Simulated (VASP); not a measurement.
TiBr2:

```
Ti Br
1.0
     3.62900    0.00000    0.00000
    -1.81450    3.14281    0.00000
     0.00000    0.00000    6.49200
Ti Br
1 2
Direct
  0.00000 0.00000 0.00000
  0.33333 0.66667 0.25000
  0.66667 0.33333 0.75000
```

* Program: VASP 6.6.1
* Task: relaxation of cell and atoms
* Functional: PBE
* Potentials or basis: VASP PAW PBE potentials, release 64 (Ti_sv, Br)
* Cutoff: 520 eV
* k mesh: 8 × 8 × 4
* Occupations: gaussian, width 0.1 eV
* Spin: no spin polarisation

At the start: pressure -0.9 GPa; volume 24.68 Å³/atom.

**Question.** Where does the relaxation end?

**Answer.** Over 26 steps the energy falls by 20.7 meV/atom and the volume is 26.15 Å³/atom (+5.9 %); space group P-3m1 (No. 164, to 0.05 Å).

Step by step:
```csv
step,energy change (eV),largest force (eV/Å),pressure (GPa),volume (Å³)
1,0.0000,0.1018,-0.91,74.04
2,-0.0198,0.0294,0.24,72.55
3,-0.0244,0.1333,1.22,71.42
4,-0.0371,0.0202,0.81,71.77
5,-0.0407,0.2136,0.02,72.43
6,-0.0429,0.1226,0.30,72.19
7,-0.0447,0.1285,0.15,72.59
8,-0.0481,0.1472,-0.30,73.79
9,-0.0467,0.1859,-1.13,76.23
10,-0.0488,0.1600,-0.63,74.71
11,-0.0498,0.1435,-0.54,74.77
12,-0.0520,0.0916,-0.36,74.96
13,-0.0542,0.0112,0.06,75.35
14,-0.0542,0.0315,0.12,75.43
15,-0.0552,0.0298,0.11,75.59
16,-0.0577,0.0217,0.11,76.09
17,-0.0609,0.0056,0.06,77.06
18,-0.0615,0.0222,0.11,78.95
19,-0.0620,0.0075,0.10,78.22
20,-0.0621,0.0060,0.07,78.16
21,-0.0618,0.0035,0.09,77.61
22,-0.0620,0.0034,0.12,78.02
23,-0.0620,0.0050,0.10,78.09
24,-0.0621,0.0303,-0.09,78.49
25,-0.0621,0.0207,-0.03,78.34
26,-0.0622,0.0093,-0.01,78.44
```

Final structure:
```
Ti Br
1.0
     3.51393    0.00000    0.00000
    -1.75696    3.04315    0.00000
     0.00000    0.00000    7.33582
Ti Br
1 2
Direct
  0.00000 0.00000 0.00000
  0.33333 0.66667 0.22949
  0.66667 0.33333 0.77051
```

Caveat: this functional lacks dispersion, which binds the layers, so the pressure and a relaxed spacing across them are unreliable.

Cost: the PBE cell relaxation behind this (3 atoms in its input) took 9.4 min (wall time) on one MPI rank of Intel Xeon Platinum 8259CL (Skylake/Cascade Lake). Command: `mpirun -np 1 vasp_std > vasp.out`. The host was shared with other jobs, which can slow a run.
